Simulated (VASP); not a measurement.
**NbB2 with LDA: from relaxation to properties**

Aim: relax NbB2 with LDA, compute its properties on that cell and hold them against experiment. The steps: full relaxation (LDA), second relaxation, density, ELF and potential (LDA), band structure (LDA), density of states (LDA), vibrations at Γ (LDA) and core levels (LDA). The start is a cell from a database of measured crystal structures.

Method: LDA; plane waves and PAW (Nb_sv, B), in VASP 6.6.1.

The experiments to compare with:

“High critical field superconductivity at ambient pressure in MoB2 stabilized in the P6/mmm structure via Nb substitution” (2023, arxiv:2212.14869) quotes from earlier work for NbB2, AlB2-type hexagonal (earlier experiment): lattice constant a 3.1024 Å [literature value quoted from ref. 28]; lattice constant c 3.3196 Å [literature value quoted from ref. 28].

## (1) Starting point

Before any relaxation, the start is as follows. Symmetry: P6/mmm, No. 191, hexagonal system. Conventional cell: a = 3.110 Å, b = 3.110 Å, c = 3.270 Å, α = 90.00°, β = 90.00°, γ = 120.00°. Nearest to Nb lie 12 B at 2.43 Å. Nearest to B lie 3 B at 1.80 Å and 6 Nb at 2.43 Å. Farther neighbours are not listed.

## (2) Full relaxation (LDA)

The start need not lie at this functional's minimum. ISIF = 3 frees volume, shape and positions, and EDIFFG sets the threshold on forces and stress at which the search stops. LDA, the lowest rung, knows the local density alone.

INCAR

```
SYSTEM = NbB2
PREC = Accurate
ENCUT = 420
EDIFF = 1E-06
NELM = 100
ISMEAR = 0
SIGMA = 0.05
LREAL = .FALSE.
ALGO = Normal
GGA = CA
NBANDS = 15
LASPH = .TRUE.
LORBIT = 11
LWAVE = .FALSE.
LCHARG = .FALSE.
KPAR = 2
IBRION = 2
NSW = 60
ISIF = 3
EDIFFG = -0.01
```

POSCAR

```
NbB2
1.0
    3.1100000000      0.0000000000      0.0000000000
   -1.5550000000      2.6933390058      0.0000000000
    0.0000000000      0.0000000000      3.2700000000
Nb B
1 2
Direct
    0.0000000000      0.0000000000      0.0000000000
    0.3333333333      0.6666666667      0.5000000000
    0.6666666667      0.3333333333      0.5000000000
```

KPOINTS

```
Automatic mesh
0
Gamma
8 8 7
0 0 0
```

The projector-augmented-wave data sets are Nb_sv and B (LDA family, release 64).

On the command line:

```bash
mpirun -np 2 vasp_std
```

Output:

```text
[banner, memory and clock lines left out]
running    2 mpi-ranks, on    1 nodes
 distrk:  each k-point on    1 cores,    2 groups
 distr:  one band on    1 cores,    1 groups

 POSCAR found type information on POSCAR NbB
 POSCAR found :  2 types and       3 ions
 LDA part: xc-table for (Slater(with rela. corr.)+CA(PZ))
 , standard interpolation
 POSCAR, INCAR and KPOINTS ok, starting setup
 FFT: planning ... GRIDC
 FFT: planning ... GRID_SOFT
 FFT: planning ... GRID
 WAVECAR not read
 entering main loop
       N       E                     dE             d eps       ncg     rms          rms(c)
DAV:   1     0.116940790834E+03    0.11694E+03   -0.88812E+03  1208   0.107E+03
DAV:   2    -0.261749093308E+02   -0.14312E+03   -0.13893E+03  1480   0.387E+02
DAV:   3    -0.317048158991E+02   -0.55299E+01   -0.54420E+01  1877   0.639E+01
DAV:   4    -0.319122246638E+02   -0.20741E+00   -0.20721E+00  1607   0.118E+01
DAV:   5    -0.319186248711E+02   -0.64002E-02   -0.63989E-02  1906   0.174E+00    0.120E+01
DAV:   6    -0.285233286169E+02    0.33953E+01   -0.13405E+01  1994   0.285E+01    0.271E+00
DAV:   7    -0.285359156992E+02   -0.12587E-01   -0.44011E-01  1468   0.617E+00    0.194E+00
DAV:   8    -0.285324892522E+02    0.34264E-02   -0.64716E-02  2299   0.213E+00    0.302E-01
DAV:   9    -0.285318415890E+02    0.64766E-03   -0.43782E-03  1807   0.661E-01    0.124E-01
DAV:  10    -0.285317235150E+02    0.11807E-03   -0.89263E-04  1793   0.296E-01    0.264E-02
DAV:  11    -0.285317094712E+02    0.14044E-04   -0.64409E-05  1815   0.924E-02    0.136E-02
DAV:  12    -0.285317087566E+02    0.71464E-06   -0.27906E-06  1417   0.145E-02
   1 F= -.28531709E+02 E0= -.28530581E+02  d E =-.285317E+02
 curvature:   0.00 expect dE= 0.000E+00 dE for cont linesearch  0.000E+00
 trial: gam= 0.00000 g(F)=  0.110E-48 g(S)=  0.783E-01 ort = 0.000E+00 (trialstep = 0.100E+01)
 search vector abs. value=  0.783E-01
 bond charge predicted
       N       E                     dE             d eps       ncg     rms          rms(c)
DAV:   1    -0.289725774127E+02   -0.44087E+00   -0.14964E+01  1410   0.550E+01    0.567E+00
DAV:   2    -0.285735839647E+02    0.39899E+00   -0.16044E+00  1611   0.164E+01    0.175E+00
DAV:   3    -0.285122714045E+02    0.61313E-01   -0.19725E-01  2160   0.402E+00    0.737E-01
DAV:   4    -0.285133240580E+02   -0.10527E-02   -0.32420E-02  2092   0.131E+00    0.532E-01
DAV:   5    -0.285191149415E+02   -0.57909E-02   -0.15203E-02  2294   0.925E-01    0.182E-01
DAV:   6    -0.285189863775E+02    0.12856E-03   -0.15410E-03  1935   0.422E-01    0.553E-02
DAV:   7    -0.285191059638E+02   -0.11959E-03   -0.37874E-04  2216   0.223E-01    0.460E-03
DAV:   8    -0.285191063869E+02   -0.42311E-06   -0.13230E-05  1470   0.293E-02    0.233E-03
DAV:   9    -0.285191062339E+02    0.15303E-06   -0.62044E-07  1095   0.993E-03
   2 F= -.28519106E+02 E0= -.28517729E+02  d E =0.126025E-01
[...]
3 F= -.28549244E+02 E0= -.28548238E+02  d E =-.175348E-01
[...]
4 F= -.28551980E+02 E0= -.28550646E+02  d E =-.273677E-02
[...]
5 F= -.28552207E+02 E0= -.28550863E+02  d E =-.296355E-02
[...]
6 F= -.28552217E+02 E0= -.28550858E+02  d E =-.297345E-02
[...]
7 F= -.28552217E+02 E0= -.28550850E+02  d E =-.297331E-02
[...]
8 F= -.28552207E+02 E0= -.28550851E+02  d E =0.971501E-05
 trial-energy change:    0.000010  1 .order    0.000008   -0.000071    0.000087
 step:   0.4349(harm=  0.4349)  dis= 0.00000  next Energy=   -28.552233 (dE=-0.161E-04)
 bond charge predicted
       N       E                     dE             d eps       ncg     rms          rms(c)
DAV:   1    -0.285523550713E+02   -0.14794E-03   -0.39944E-03  1431   0.886E-01    0.888E-02
DAV:   2    -0.285522482010E+02    0.10687E-03   -0.48274E-04  1649   0.278E-01    0.287E-02
DAV:   3    -0.285522311097E+02    0.17091E-04   -0.44809E-05  1950   0.581E-02    0.116E-02
DAV:   4    -0.285522305025E+02    0.60728E-06   -0.15531E-05  2079   0.302E-02    0.923E-03
DAV:   5    -0.285522314864E+02   -0.98393E-06   -0.69795E-07  1027   0.740E-03
   9 F= -.28552231E+02 E0= -.28550869E+02  d E =-.146489E-04
 curvature:  -0.24 expect dE=-0.163E-05 dE for cont linesearch -0.693E-06
 trial: gam= 0.00000 g(F)=  0.447E-50 g(S)=  0.691E-05 ort =-0.154E-04 (trialstep = 0.857E+00)
 search vector abs. value=  0.691E-05
 reached required accuracy - stopping structural energy minimisation
```

Run time: 15 s. Hardware: 2 MPI ranks of Intel Xeon 6975P-C (Granite Rapids), shared host; peak memory 0.24 GiB.

Lines that name or quote the potential files are left out of all logs, and their timing lines are given in words.

OUTCAR, selected parts (step 2):

```text
ion  position               nearest neighbor table
   1  0.000  0.000  0.000-   2 2.43   3 2.43   2 2.43   3 2.43   3 2.43   3 2.43   2 2.43   2 2.43
                             3 2.43   3 2.43   2 2.43   2 2.43
   2  0.333  0.667  0.500-   3 1.80   3 1.80   3 1.80   1 2.43   1 2.43   1 2.43   1 2.43   1 2.43
                             1 2.43
   3  0.667  0.333  0.500-   2 1.80   2 1.80   2 1.80   1 2.43   1 2.43   1 2.43   1 2.43   1 2.43
                             1 2.43

  LATTYP: Found a hexagonal cell.
 ALAT       =     3.1100000000
 C/A-ratio  =     1.0514469453

 Subroutine GETGRP returns: Found 24 space group operations
 (whereof 24 operations were pure point group operations)

The static configuration has the point symmetry D_6h.

 Found     40 irreducible k-points:

   k-points           NKPTS =     40   k-points in BZ     NKDIM =     40   number of bands    NBANDS=     15

   dimension x,y,z NGX =    24 NGY =   24 NGZ =   24
   dimension x,y,z NGXF=    48 NGYF=   48 NGZF=   48

   ENCUT  =  420.0 eV  30.87 Ry    5.56 a.u.   5.20  5.20  5.46*2*pi/ulx,y,z

   NELECT =      19.0000    total number of electrons

 k-points in reciprocal lattice and weights: Automatic mesh
   0.00000000  0.00000000  0.00000000       0.002
   0.12500000 -0.00000000  0.00000000       0.013
   0.25000000 -0.00000000  0.00000000       0.013
   0.37500000 -0.00000000  0.00000000       0.013
   0.50000000 -0.00000000  0.00000000       0.007
   0.12500000  0.12500000  0.00000000       0.013
   0.25000000  0.12500000  0.00000000       0.027
   0.37500000  0.12500000  0.00000000       0.027
   0.25000000  0.25000000  0.00000000       0.013
[...]
0.25000000  0.25000000  0.42857143       0.027
   0.37500000  0.25000000  0.42857143       0.027

 average (electrostatic) potential at core
       1 -76.1897       2 -25.5852       3 -25.5852

 E-fermi :  12.9501

 k-point     1 :       0.0000    0.0000    0.0000
  band No.  band energies     occupation
    ...
      5      -1.4052      2.00000
      6       8.5011      2.00000
      7       8.5352      2.00000
      8       8.5352      2.00000
      9       9.7112      2.00000
     10      14.2326      0.00000
     11      14.2326      0.00000
     12      16.0777      0.00000
     13      16.0777      0.00000
     14      17.3394      0.00000
    ...

 k-point     2 :       0.1250   -0.0000    0.0000
  band No.  band energies     occupation
    ...
      5      -1.0807      2.00000
      6       7.7916      2.00000
      7       8.6272      2.00000
      8       8.7439      2.00000
      9       9.2058      2.00000
     10      14.0716      0.00000
     11      14.6956      0.00000
     12      14.9504      0.00000
     13      15.1093      0.00000
     14      18.4402      0.00000
    ...

 k-point     3 :       0.2500   -0.0000    0.0000
  band No.  band energies     occupation
    ...
      5      -0.1845      2.00000
      6       6.2369      2.00000
      7       8.3563      2.00000
      8       8.7336      2.00000
      9       9.0011      2.00000
     10      13.7122      0.00000
     11      13.8415      0.00000
     12      14.7284      0.00000
     13      15.6235      0.00000
     14      19.1373      0.00000
    ...

  Total        0.0083614      0.0083614      0.0170233      0.0000000     -0.0000000      0.0000000
  in kB        0.4995487      0.4995487      1.0170517      0.0000000     -0.0000000      0.0000000
  external PRESSURE =       0.6720497 kB  Pullay stress =       0.0000000 kB

  energy-cutoff  :      420.00
  volume of cell :       26.82
      direct lattice vectors                 reciprocal lattice vectors
     3.064586320 -0.000000000  0.000000000     0.326308316  0.188394194 -0.000000000
    -1.532293160  2.654009605  0.000000000     0.000000000  0.376788388 -0.000000000
    -0.000000000  0.000000000  3.297137530    -0.000000000 -0.000000000  0.303293384

 POSITION                                       TOTAL-FORCE (eV/Angst)
 -----------------------------------------------------------------------------------
     -0.00000      0.00000      0.00000         0.000000     -0.000000      0.000000
     -0.00000      1.76934      1.64857        -0.000000     -0.000000     -0.000000
      1.53229      0.88467      1.64857        -0.000000      0.000000      0.000000
 -----------------------------------------------------------------------------------
    total drift:                                0.000000     -0.000000     -0.000000

  FREE ENERGIE OF THE ION-ELECTRON SYSTEM (eV)
  ---------------------------------------------------
  free  energy   TOTEN  =       -28.5522314864 eV

  energy  without entropy=      -28.5495068512  energy(sigma->0) =      -28.55086917

 reached required accuracy - stopping structural energy minimisation

 total charge
# of ion       s       p       d       tot
------------------------------------------
    1        2.157   6.064   2.620  10.841
    2        0.671   1.340   0.000   2.011
    3        0.671   1.340   0.000   2.011
--------------------------------------------------
tot          3.499   8.744   2.620  14.863

[... 3 further parts left out ...]
```

This run has no spin polarisation. Its electron count is odd, so without a moment it is a metal by construction. The k-mesh is coarse for a metal. The run keeps the 24 symmetry operations of its start, so it cannot find a distortion of lower symmetry.

Relaxation path:

```csv
step,energy less that of the first step (eV),largest force (eV/Å),pressure (GPa),volume (Å³)
1,0.0000,0.0000,-6.73,27.39
2,0.0126,0.0000,11.81,25.89
3,-0.0175,0.0000,0.78,26.73
4,-0.0203,0.0000,0.08,26.81
5,-0.0205,0.0000,-0.27,26.85
6,-0.0205,0.0000,-0.26,26.84
7,-0.0205,0.0000,-0.22,26.84
8,-0.0205,0.0000,0.31,26.79
9,-0.0205,0.0000,0.07,26.82
```

```csv
"conventional cell, symmetrised",before,after,change
a (Å),3.110,3.065,-1.5 %
b (Å),3.110,3.065,-1.5 %
c (Å),3.270,3.297,+0.8 %
volume (Å³/atom),9.13,8.94,-2.1 %
```

Final coordinates:

```xyz
3
Lattice="3.0646 0.0000 0.0000 -1.5323 2.6540 0.0000 0.0000 0.0000 3.2971" Properties=species:S:1:pos:R:3 pbc="T T T"
Nb    0.0000    0.0000    0.0000
B     0.0000    1.7693    1.6486
B     1.5323    0.8847    1.6486
```

Numbers from this step:

- electrons: 19
- bands: 15
- irreducible k-points: 40
- symmetry operations: 24
- free energy (TOTEN): -28.55 eV
- energy at zero smearing: -28.55 eV
- Fermi energy: 12.95 eV
- pressure: 0.06720 GPa
- metallic: yes
- SCF cycles over all ionic steps: 62

It ends with forces that vanish by symmetry and a pressure of 0.07 GPa. The volume lies -2.1 % from that of the database's start, which holds the thermal and zero-point expansion of its experiment.

## (3) Second relaxation

A relaxation keeps the plane waves of the cell it began with, so it is repeated from the new cell, on a basis made for it.

INCAR is that of step 2.

POSCAR

```
NbB2
1.0
    3.0645863196      0.0000000000      0.0000000000
   -1.5322931598      2.6540096049      0.0000000000
    0.0000000000      0.0000000000      3.2971375299
Nb B
1 2
Direct
    0.0000000000      0.0000000000      0.0000000000
    0.3333333333      0.6666666667      0.5000000000
    0.6666666667      0.3333333333      0.5000000000
```

KPOINTS is that of step 2.

On the command line:

```bash
mpirun -np 2 vasp_std
```

Output:

```text
[... set-up lines as in an earlier step ...]
 entering main loop
       N       E                     dE             d eps       ncg     rms          rms(c)
DAV:   1     0.120394039375E+03    0.12039E+03   -0.88426E+03  1200   0.107E+03
DAV:   2    -0.261998559762E+02   -0.14659E+03   -0.14187E+03  1494   0.395E+02
DAV:   3    -0.318639505618E+02   -0.56641E+01   -0.56153E+01  1954   0.647E+01
DAV:   4    -0.320809985436E+02   -0.21705E+00   -0.21688E+00  1561   0.118E+01
DAV:   5    -0.320880760752E+02   -0.70775E-02   -0.70769E-02  1972   0.182E+00    0.123E+01
DAV:   6    -0.285427491239E+02    0.35453E+01   -0.13794E+01  1987   0.291E+01    0.285E+00
DAV:   7    -0.285541129614E+02   -0.11364E-01   -0.44280E-01  1451   0.616E+00    0.200E+00
DAV:   8    -0.285509058641E+02    0.32071E-02   -0.64590E-02  2300   0.202E+00    0.407E-01
DAV:   9    -0.285507675830E+02    0.13828E-03   -0.21423E-03  1623   0.474E-01    0.965E-02
DAV:  10    -0.285506664249E+02    0.10116E-03   -0.44069E-04  1687   0.200E-01    0.243E-02
DAV:  11    -0.285506571461E+02    0.92787E-05   -0.31052E-05  1778   0.680E-02    0.138E-02
DAV:  12    -0.285506558213E+02    0.13248E-05   -0.33894E-06  1547   0.195E-02    0.261E-03
DAV:  13    -0.285506558710E+02   -0.49715E-07   -0.35290E-07   859   0.773E-03
   1 F= -.28550656E+02 E0= -.28549295E+02  d E =-.285507E+02
 curvature:   0.00 expect dE= 0.000E+00 dE for cont linesearch  0.000E+00
 trial: gam= 0.00000 g(F)=  0.434E-48 g(S)=  0.374E-05 ort = 0.000E+00 (trialstep = 0.100E+01)
 search vector abs. value=  0.374E-05
 reached required accuracy - stopping structural energy minimisation
```

Wall time 3.6 s (2 MPI ranks); peak memory 0.23 GiB; 5.7 s of CPU time.

OUTCAR, selected parts (step 3):

```text
  LATTYP: Found a hexagonal cell.
 ALAT       =     3.0645863196
 C/A-ratio  =     1.0758833937

The static configuration has the point symmetry D_6h.

 Found     40 irreducible k-points:

   dimension x,y,z NGX =    20 NGY =   20 NGZ =   24
   dimension x,y,z NGXF=    40 NGYF=   40 NGZF=   48

   ENCUT  =  420.0 eV  30.87 Ry    5.56 a.u.   5.12  5.12  5.51*2*pi/ulx,y,z

   NELECT =      19.0000    total number of electrons

 E-fermi :  12.9505

 k-point     1 :       0.0000    0.0000    0.0000
  band No.  band energies     occupation
    ...
      5      -1.4043      2.00000
      6       8.5016      2.00000
      7       8.5353      2.00000
      8       8.5353      2.00000
      9       9.7115      2.00000
     10      14.2330      0.00000
     11      14.2330      0.00000
     12      16.0779      0.00000
     13      16.0779      0.00000
     14      17.3397      0.00000
    ...

 k-point     2 :       0.1250    0.0000    0.0000
  band No.  band energies     occupation
    ...
      5      -1.0796      2.00000
      6       7.7920      2.00000
      7       8.6275      2.00000
      8       8.7445      2.00000
      9       9.2062      2.00000
     10      14.0722      0.00000
     11      14.6963      0.00000
     12      14.9510      0.00000
     13      15.1097      0.00000
     14      18.4409      0.00000
    ...

  Total       -0.0075579     -0.0075579      0.0108854      0.0000000      0.0000000      0.0000000
  in kB       -0.4515421     -0.4515421      0.6503473      0.0000000      0.0000000      0.0000000
  external PRESSURE =      -0.0842456 kB  Pullay stress =       0.0000000 kB

  energy-cutoff  :      420.00
  volume of cell :       26.82
      direct lattice vectors                 reciprocal lattice vectors
     3.064586320  0.000000000  0.000000000     0.326308316  0.188394194  0.000000000
    -1.532293160  2.654009605  0.000000000     0.000000000  0.376788388  0.000000000
     0.000000000  0.000000000  3.297137530     0.000000000  0.000000000  0.303293384

 POSITION                                       TOTAL-FORCE (eV/Angst)
 -----------------------------------------------------------------------------------
      0.00000      0.00000      0.00000        -0.000000      0.000000      0.000000
     -0.00000      1.76934      1.64857         0.000000      0.000000      0.000000
      1.53229      0.88467      1.64857        -0.000000      0.000000      0.000000
 -----------------------------------------------------------------------------------
    total drift:                               -0.000000      0.000000      0.000000

  FREE ENERGIE OF THE ION-ELECTRON SYSTEM (eV)
  ---------------------------------------------------
  free  energy   TOTEN  =       -28.5506558710 eV

  energy  without entropy=      -28.5479343863  energy(sigma->0) =      -28.54929513

 total charge
# of ion       s       p       d       tot
------------------------------------------
    1        2.157   6.064   2.621  10.842
    2        0.671   1.340   0.000   2.011
    3        0.671   1.340   0.000   2.011
--------------------------------------------------
tot          3.499   8.744   2.621  14.864

[... 3 parts as in an earlier step ...]

[... 7 further parts left out ...]
```

CONTCAR:

```
NbB2
   1.00000000000000
     3.0645863196000001    0.0000000000000000    0.0000000000000000
    -1.5322931598000000    2.6540096049000002    0.0000000000000000
     0.0000000000000000    0.0000000000000000    3.2971375299000001
  Nb              B
     1     2
Direct
     0.0000000000000000    0.0000000000000000    0.0000000000000000
     0.3333333332999970    0.6666666667000030    0.5000000000000000
     0.6666666667000030    0.3333333332999970    0.5000000000000000
```

Little changed from the start: no atom moved by 0.005 Å and no cell edge by 0.1 %.

Numbers from this step:

- pressure: -0.008425 GPa
- SCF cycles over all ionic steps: 13

It ends with forces that vanish by symmetry and a pressure of -0.01 GPa. The volume moved by under 0.01 %: the run met its threshold at the first step.

(Continued in part 2 of 4.)

[Lines on the potential files, build, host, timing and source positions are cut from VASP's logs without a mark.]

[Logs are printed without paths, hosts, clocks, repeated set-up lines and the standing remarks that a program may print on its own settings, such as how far it seeks lower states.]

[Hosts, paths, dates, database ids (printed as entryN), source tags and the programs' standing remarks are cut or masked in the printed files.]

[A measured line is paired with the nearest computed mode of its activity, which favours agreement.]

[In band tables of VASP the shares of atoms and orbitals are scaled to a sum of 1 inside the atoms' spheres.]
